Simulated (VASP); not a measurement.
A run of VASP 6.6.1 is set up as follows.

Contents of POSCAR:

```
BaHCl
1.0
    4.3805570000      0.0000000000      0.0000000000
    0.0000000000      4.3805570000      0.0000000000
    0.0000000000      0.0000000000      7.2158560000
Cl Ba H
2 2 2
Direct
    0.2500000000      0.2500000000      0.6526000000
    0.7500000000      0.7500000000      0.3474000000
    0.2500000000      0.2500000000      0.2091000000
    0.7500000000      0.7500000000      0.7909000000
    0.7500000000      0.2500000000      0.0000000000
    0.2500000000      0.7500000000      0.0000000000
```

The input INCAR.step1:

```
ALGO = Normal ; EDIFF = 1E-4
ENCUT = 520 ; GGA = PE
ISMEAR = -1 ; LASPH = T
LCHARG = F ; LREAL = F
LWAVE = T ; NBANDS = 27
NELM = 80 ; PREC = Accurate
SIGMA = 0.1
```

INCAR.step2

```
ALGO = Normal ; EDIFF = 1E-7
ENCUT = 520 ; ISIF = 2
ISMEAR = -1 ; ISTART = 1
LASPH = T ; LCHARG = T
LELF = T ; LMIXTAU = T
LREAL = F ; LVHAR = T
LWAVE = F ; METAGGA = R2SCAN
NBANDS = 27 ; NELM = 80
PREC = Accurate ; SIGMA = 0.1
```

KPOINTS

```
k-points
0
Gamma
  6 6 4
```

Potentials or basis: VASP PAW PBE potentials, release 64 (Cl, Ba_sv, H).

Launch:

```sh
$ cat potpaw_PBE.64/Cl/POTCAR potpaw_PBE.64/Ba_sv/POTCAR potpaw_PBE.64/H/POTCAR > POTCAR
$ cp INCAR.step1 INCAR
$ mpirun -np 1 vasp_std > vasp.out
$ cp INCAR.step2 INCAR
$ mpirun -np 1 vasp_std > vasp.out
```

Question: Estimate the largest force.

Answer: 0.051 eV/Å.

Question: What does it give for the pressure?

Answer: 0.9 GPa.

Question: What does it give for the band gap on the k mesh?

Answer: 3.75 eV, direct.

Forces on the atoms (eV/Å):
```
Cl   0.000  0.000  0.013
Cl   0.000  0.000 -0.013
Ba   0.000  0.000 -0.051
Ba   0.000  0.000  0.051
H    0.000  0.000  0.000
H    0.000  0.000  0.000
```

Caveat: the PAW data sets were made with another functional, which shifts forces and pressure a little; spin-orbit coupling is left out, which moves the levels of the heavy elements. A k mesh can miss the band edges.

The r2SCAN single point behind this (6 atoms in its input) took 7.5 min of wall time on one MPI rank of AMD EPYC 7R43 (Zen 3). The host was shared with other jobs, which can slow a run.
